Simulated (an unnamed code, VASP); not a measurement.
# BAs in two plane-wave programs

One calculation is typed for both programs; each brings its own data sets. How far apart do they land? The cell is taken from a series of runs on this material, whose earlier steps may have relaxed, scaled, displaced or heated it; both programs get it as it stands.

Main program and level: unnamed code; plane waves, with VASP 6.6.1 beside it; LDA.

**1. The structure**

Symmetry: F-43m, No. 216, cubic system. The conventional cell has a = 4.732 Å, b = 4.732 Å, c = 4.732 Å, α = 90.00°, β = 90.00°, γ = 90.00°. Nearest to B lie 4 As at 2.05 Å. Nearest to As lie 4 B at 2.05 Å. Farther neighbours are not listed.

Coordinates:

```cif
data_structure
_symmetry_space_group_name_H-M 'P 1'
_symmetry_Int_Tables_number 1
_cell_length_a 3.3461
_cell_length_b 3.3461
_cell_length_c 3.3461
_cell_angle_alpha 60.000
_cell_angle_beta 60.000
_cell_angle_gamma 60.000
_cell_volume 26.49
loop_
_atom_site_label
_atom_site_type_symbol
_atom_site_fract_x
_atom_site_fract_y
_atom_site_fract_z
_atom_site_occupancy
B1 B 0.00000 0.00000 0.00000 1
As2 As 0.25000 0.25000 0.25000 1
```

**2. The unnamed code: zone-centre phonons, LDA**

The unnamed code runs on its default PAW (the set named soft_2) files.

Second derivatives magnify differences that forces hide, and they need a tight electronic threshold.

Input file input.yaml:

```yaml
crystal:
  lattice:
    - [0.0, 2.3660417805, 2.3660417805]
    - [2.3660417805, 0.0, 2.3660417805]
    - [2.3660417805, 2.3660417805, 0.0]
  atoms:
    - { symbol: B, position: [0.0, 0.0, 0.0] }
    - { symbol: As, position: [0.25, 0.25, 0.25] }
kpoints:
  mp_grid: { grid: [12, 12, 12] }
hamiltonian:
  xc: lda
scf:
  occupations: { method: fixed }
output:
  eigenvalues: true
phonons:
  method: dfpt
  dielectric: true
  rigid_motions: translations
  qmesh: [4, 4, 4]
  temperatures: { t_max: 1000, t_step: 50 }
  qpath:
    path:
      - [[0.0, 0.0, 0.0], [-0.5, -0.5, 0.0], [-0.375, -0.375, 0.25]]
      - [[-0.375, 0.0, 0.375], [0.0, 0.0, 0.0], [0.0, 0.0, 0.5], [-0.5, -0.25, 0.25], [-0.5, -0.5, 0.0]]
    npoints: 10
```

On the command line:

```console
$ dft run input.yaml --threads 4 --pin off --max-ram 16384MiB --backend cpu --events-out ev --progress --plain --runs-dir out
```

Numbers of over 12 decimals in the logs are rounded to 6 here.

Log:

```text
Warning: phonons: the dynamical matrix that this run interpolates holds no multipole term above the dipole-dipole one, and a site of this crystal is no centre of inversion, so its interpolated transverse optical and acoustic branches and sound speeds can stay off near Gamma, and the density of states and the thermodynamics with them. What a run solves at a wave vector of phonons.qpoints, Gamma apart, where the deck admits one, is free of this, and under fd what a larger phonons.supercell samples
Engine: dft, aarch64-unknown-linux-gnu
Pseudopotentials: kind: paw
Pseudopotential: B, paw, valence charge 3, recommended cutoff 420 eV (normal), B.paw
Pseudopotential: As, paw, valence charge 15, recommended cutoff 420 eV (normal), As.paw
Functional definition: SPW92
  exchange = slater_x
  correlation = pw_c
Crystal: 2 atoms, lattice volume = 26.491 Å³
Basis set: ecut = 420 eV, 531 PW (Γ), exchange–correlation on 48×48×48 points (8 copies of the dense FFT grid, shifted against one another)
Bands: 13, of which v1, the nominal top of the filled ones, is band 9 counted from 1 (8 counted from 0)
Symmetry: 24 space group operations
k-points: 280 of 1728 (irreducible under 4 space group operations, time reversal used)
Non-local potential: B, projectors of the file, l = 0: 2, l = 1: 2, l = 2: 1
Non-local potential: As, projectors of the file, l = 0: 2, l = 1: 2, l = 2: 3, l = 3: 1
PAW form: soft (Blöchl's): semilocal exchange-correlation on the pseudo side does not see the compensation charge
PAW frozen core: B, regenerated for the run's functional, and the local potential with it (the file was generated under x = pbe(κ = 0.804, μ = 0.219515), c = pbe(β = 0.066725))
PAW frozen core: As, regenerated for the run's functional, and the local potential with it (the file was generated under x = pbe(κ = 0.804, μ = 0.219515), c = pbe(β = 0.066725))
PAW one-centre angular grid: B, 110 points (default); XC on 64 Gauss nodes
PAW one-centre angular grid: As, 590 points (default); XC on 64 Gauss nodes
Initial density: superposition of atomic densities (neutral atoms: chi_scale 0, normalization atom), corrected by the library's trained network
Initial wavefunctions: pseudopotential atomic-orbital guess
Functional: x = slater, c = lda
SCF iter   1: F=—  HF=-4923.533833 eV  |F-HF|=—  |Δ(HF+E_count)|=         —  Δρ=7.25e-3  dr2=1.38e-2  ethr=1.77e-3  ⟨swp⟩=4.3  Hψ=18369  notcnv=0  defer=405
preconditioner: auto → none  [insulator: Δε(μ)=1.104 eV  Ē_g=12.577 eV  n_scr=8 (ndim 8)  ℏωp=20.4 eV  f_vac=0.000  ε∞_Penn≈3.6]
SCF iter   2: F=—  HF=-4923.529400 eV  |F-HF|=—  |Δ(HF+E_count)|=   4.43e-3  Δρ=2.18e-3  dr2=6.86e-4  ethr=7.65e-5  ⟨swp⟩=2.0  Hψ=6573  notcnv=0  defer=543
SCF iter   3: F=—  HF=-4923.529075 eV  |F-HF|=—  |Δ(HF+E_count)|=   3.25e-4  Δρ=1.06e-3  dr2=1.24e-4  ethr=3.81e-6  ⟨swp⟩=2.0  Hψ=6737  notcnv=0  defer=543
SCF iter   4: F=—  HF=-4923.529051 eV  |F-HF|=—  |Δ(HF+E_count)|=   2.38e-5  Δρ=4.04e-4  dr2=1.66e-5  ethr=6.91e-7  ⟨swp⟩=1.0  Hψ=3640  notcnv=0  defer=124
SCF iter   5: F=—  HF=-4923.529047 eV  |F-HF|=—  |Δ(HF+E_count)|=   4.57e-6  Δρ=7.47e-5  dr2=5.81e-7  ethr=9.21e-8  ⟨swp⟩=2.2  Hψ=5852  notcnv=0
SCF iter   6: F=—  HF=-4923.529046 eV  |F-HF|=—  |Δ(HF+E_count)|=   2.75e-7  Δρ=7.21e-6  dr2=4.77e-9  ethr=3.23e-9  ⟨swp⟩=1.1  Hψ=3715  notcnv=0
SCF iter   7: F=-4923.529046 eV  HF=-4923.529046 eV  |F-HF|=9.09e-12  |Δ(HF+E_count)|=  4.51e-10  Δρ=3.91e-7  dr2=2.46e-11  ethr=1.00e-12  ⟨swp⟩=5.1  Hψ=20020  notcnv=0
SCF 1 converged in 7 iterations: F = -4923.529046 eV  dr2 = 2.46e-11
  greatest PAW one-centre occupation: 0.999 electrons in one spin orbital (limit 2), on the As atom at site 1 (counted from 0), in its partial waves of l = 2
NSCF: frozen V_eff on 1 k-points
DFPT response loops at Γ: preconditioner auto → none (the input reference at scf.mixing.eps_inf says where Resta's filter doesn't serve); β = 0.50; Broyden in place of MSR1
── the response to a field inside a basis, on 12×12×12 k-points: an SCF that follows is theirs, and a resumed run solves both again ──
Bands: 10, of which v1, the nominal top of the filled ones, is band 9 counted from 1 (8 counted from 0)
k-points: 182 of 1728 (irreducible under 6 space group operations, time reversal used)
Initial density: handed on by an earlier stage of this run
Initial wavefunctions: pseudopotential atomic-orbital guess (no wavefunctions were taken with the density)
Eigensolver: Dense (182 Hₖ)
SCF iter   1: F=—  HF=-4923.528486 eV  |F-HF|=—  |Δ(HF+E_count)|=         —  Δρ=1.26e-4  dr2=1.06e-6  ethr=1.00e-1
preconditioner: auto → none  [insulator: Δε(μ)=1.268 eV  Ē_g=9.795 eV  n_scr=8 (ndim 8)  ℏωp=20.4 eV  f_vac=0.000  ε∞_Penn≈5.3]
SCF iter   2: F=—  HF=-4923.528484 eV  |F-HF|=—  |Δ(HF+E_count)|=   1.21e-6  Δρ=7.42e-5  dr2=5.26e-7  ethr=5.91e-9
SCF iter   3: F=—  HF=-4923.528484 eV  |F-HF|=—  |Δ(HF+E_count)|=   8.65e-8  Δρ=2.47e-5  dr2=7.24e-8  ethr=2.92e-9
SCF iter   4: F=-4923.528484 eV  HF=-4923.528484 eV  |F-HF|=2.16e-9  |Δ(HF+E_count)|=   7.07e-9  Δρ=5.11e-6  dr2=4.80e-9  ethr=4.02e-10
SCF 1 converged in 4 iterations: F = -4923.528484 eV  dr2 = 4.80e-9
DFPT response loops at Γ: mixed as the last ones told, above
NSCF: frozen V_eff on 72 k-points
NSCF: frozen V_eff on 1872 k-points
[...]
E sigma→0 (E₀):  -4923.529046 eV
Fermi energy:    11.296518 eV
--- Per-component energies (eV) ---
  E_band       = -209.371606
  E_kinetic    = 153.871109
  E_local      = -1678.096616  (includes V_loc(G=0)·N_el)
  E_nonlocal   = -651.910765
  E_hartree    = 932.047336
  E_xc         = -111.542394
  E_vxc        = -118.513349  (∫ρ·V_xc dr)
  E_paw        = -1827.862915  (= ΣΔE_a)
  E_vpaw       = 221.183498  (= ΣTr[D̂ρ^β])
  E_aug_tail   = 0.000006  (compensation charges beyond the density's cutoff)
  E_ewald      = -1742.155872
  E_core_change = 2.121064  (= ΣΔE_core)
  E_smearing   = -0.000000  (= −TS)
  E_closure    = -0.000000  (closes the sum)
  Σ components = -4923.529046   (vs F -4923.529046, Δ=0.00e0)
--- Band table (eV; the first three rows and the last of 280) ---
  k-point 0: bands = [... 5 lower, -4.3543, 11.2965, 11.2965, 11.2965, 14.5865, 14.5865, 14.5865, 16.3074]
  k-point 1: bands = [... 5 lower, -4.2376, 10.2505, 11.0710, 11.0710, 14.7642, 14.8824, 14.8824, 16.8927]
  k-point 2: bands = [... 5 lower, -3.8911, 8.3032, 10.5961, 10.5961, 14.6889, 15.4944, 15.4944, 18.1481]
  k-point 279: bands = [... 5 lower, 0.0820, 3.2444, 5.6263, 5.9298, 16.5058, 17.3090, 18.0691, 18.5256]
--- Phonons (Γ-DFPT): 2 representative perturbations + reference, on 280 of 1728 k-points (Σ response iterations 7) ---
  k mesh reduced under 4 symmetry operations, with k and −k counted as one. Each operation leaves every solved perturbation unchanged. A smaller set is not considered because the run solves the response to a homogeneous field
  ASR residual: 2.237e-4 → 0.000e0 eV/Å²; symmetrization residual: 4.746e-7 eV/Å²
  ASR residual per site (eV/Å²): 5.98e-5 2.24e-4
  Γ frequencies (cm⁻¹): 0.00 0.00 0.00 699.99 699.99 699.99
  ε∞ (high-frequency dielectric tensor):
        9.661140     0.000000     0.000000
        0.000000     9.661140     0.000000
        0.000000     0.000000     9.661140
  ε⁰ (static dielectric tensor: ions relaxed, cell fixed):
        9.777853     0.000000     0.000000
        0.000000     9.777853     0.000000
        0.000000     0.000000     9.777853
  ε⁰ − ε∞ (ionic part):
        0.116713    -0.000000    -0.000000
       -0.000000     0.116713     0.000000
       -0.000000     0.000000     0.116713
  softest optical mode at Γ: 699.99 cm⁻¹; the repairs (sum rule, projections) moved no ω² at Γ by more than (1.26 cm⁻¹)²
  Born effective charges Z* (e; rows j = field, columns β = displacement):
    site 0:
        -0.53930    0.00000    0.00000
        -0.00000   -0.53930   -0.00000
        -0.00000   -0.00000   -0.53930
    site 1:
         0.53930   -0.00000   -0.00000
         0.00000    0.53930    0.00000
         0.00000    0.00000    0.53930
  Z* charge neutrality: 1.955e-4 e pre-enforcement
  solved inside a basis spanned on kpoints, on 12×12×12 k-points, its susceptibility summed on 16×16×16: ε∞ is read to err by 2.8e-2, Z* by 1.6e-2 e (field_mesh: kpoints solves on kpoints); Z* is corrected for what the basis lacks
  optical modes at Γ without the LO–TO term, one row a degenerate level:
      ω (cm⁻¹)  modes    IR ((D/Å)²/amu)
        699.99      3             2.1309
  optical modes at Γ + LO–TO along q̂ = [1.0000, 0.0000, 0.0000]:
      ω (cm⁻¹)  modes    IR ((D/Å)²/amu)
        699.99      2             1.4206
        704.20      1             0.7103
  optical modes at Γ + LO–TO along q̂ = [0.0000, 1.0000, 0.0000]:
      ω (cm⁻¹)  modes    IR ((D/Å)²/amu)
        699.99      2             1.4206
        704.20      1             0.7103
  optical modes at Γ + LO–TO along q̂ = [0.0000, 0.0000, 1.0000]:
      ω (cm⁻¹)  modes    IR ((D/Å)²/amu)
        699.99      2             1.4206
        704.20      1             0.7103
--- Phonons (arbitrary-q DFPT): 8 irreducible q on the 4×4×4 mesh ---
  q = [0.0000, 0.0000, 0.0000] (star 1, of the zone-centre solve; hermiticity 5.58e-8, symmetrization 1.81e-14): -0.00 -0.00 -0.00 699.99 699.99 699.99
  q = [0.0000, 0.0000, 0.2500] (star 8, 2 solved perturbations on 936 of 1728 k-point pairs; hermiticity 3.46e-8, symmetrization 1.94e-12): 112.14 112.14 222.95 683.69 683.69 708.34
  q = [0.0000, 0.0000, -0.5000] (star 4, 2 solved perturbations on 476 of 1728 k-point pairs; hermiticity 4.74e-7, symmetrization 2.68e-7): 139.04 139.04 312.71 677.15 677.15 713.01
  q = [0.0000, 0.2500, 0.2500] (star 6, 4 solved perturbations in 1608 linear systems a pass and spin channel, the states on 510 of 1728 k-point pairs; hermiticity 5.24e-8, symmetrization 1.35e-13): 151.14 151.14 230.98 662.65 662.65 721.64
  q = [0.0000, 0.2500, -0.5000] (star 24, 4 solved perturbations in 5328 linear systems a pass and spin channel, the states on 1728 of 1728 k-point pairs; hermiticity 2.85e-8, symmetrization 1.24e-10): 176.36 225.61 284.33 643.76 652.55 719.72
  q = [0.0000, 0.2500, -0.2500] (star 12, 4 solved perturbations in 2892 linear systems a pass and spin channel, the states on 936 of 1728 k-point pairs; hermiticity 5.01e-8, symmetrization 5.83e-13): 163.04 221.63 259.06 651.58 661.57 710.65
  q = [0.0000, -0.5000, -0.5000] (star 3, 4 solved perturbations in 886 linear systems a pass and spin channel, the states on 280 of 1728 k-point pairs; hermiticity 1.63e-8, symmetrization 7.95e-11): 192.66 192.66 321.67 640.51 640.51 740.95
  q = [0.2500, -0.5000, -0.2500] (star 6, 4 solved perturbations in 1544 linear systems a pass and spin channel, the states on 510 of 1728 k-point pairs; hermiticity 3.14e-6, symmetrization 8.45e-7): 225.13 257.97 266.92 630.47 641.50 716.64
  sum rule: each row above includes the acoustic sum rule's correction from the zone centre's row sums; it moved no ω² by more than (1.23 cm⁻¹)²
  mesh force constants: q→R imaginary residual 1.40e-18; ASR residual 2.237e-4 → 0.000e0 eV/Å²; symmetrization residual 1.421e-14 eV/Å²
  interpolated dispersion: 63 rows × 6 modes
  density of states and harmonic sums: on the 24×24×24 q-mesh, interpolated from the force constants of a 4×4×4 supercell (with the dipole–dipole term)
  largest difference from the sums on the solved wave vectors: F 9.21e-3 eV, S 1.32e-5 and C_V 4.02e-6 eV/K
  zero-point energy: 0.164743 eV/cell   skipped modes (ω ≤ 0): 3   left out of the sums: 3.62e-5 of the cell's modes: C_V's classical limit lies that fraction below 3 k_B per atom; for a crystal, a wire or a layer, F and S can be off by more, and a phonons.interpolated_qmesh denser along its periods is the remedy for the sampling
[key lines of the parts left out:]
SCF converged after 7 iterations
Free energy (F): -4923.529046 eV
```

The job ended after 1.7 min (4 threads of Arm Neoverse V2, shared host; peak memory 1.7 GiB).

(Part 1 of 2 ends here.)

[Lines on the potential files, build, host, timing and source positions are cut from VASP's logs without a mark.]

[Logs are printed without paths, hosts, clocks, repeated set-up lines and the standing remarks that a program may print on its own settings, such as how far it seeks lower states.]

[Hosts, paths, dates, database ids (printed as entryN), source tags and the programs' standing remarks are cut or masked in the printed files.]

[VASP runs that did not converge can be left out without a line of their own.]
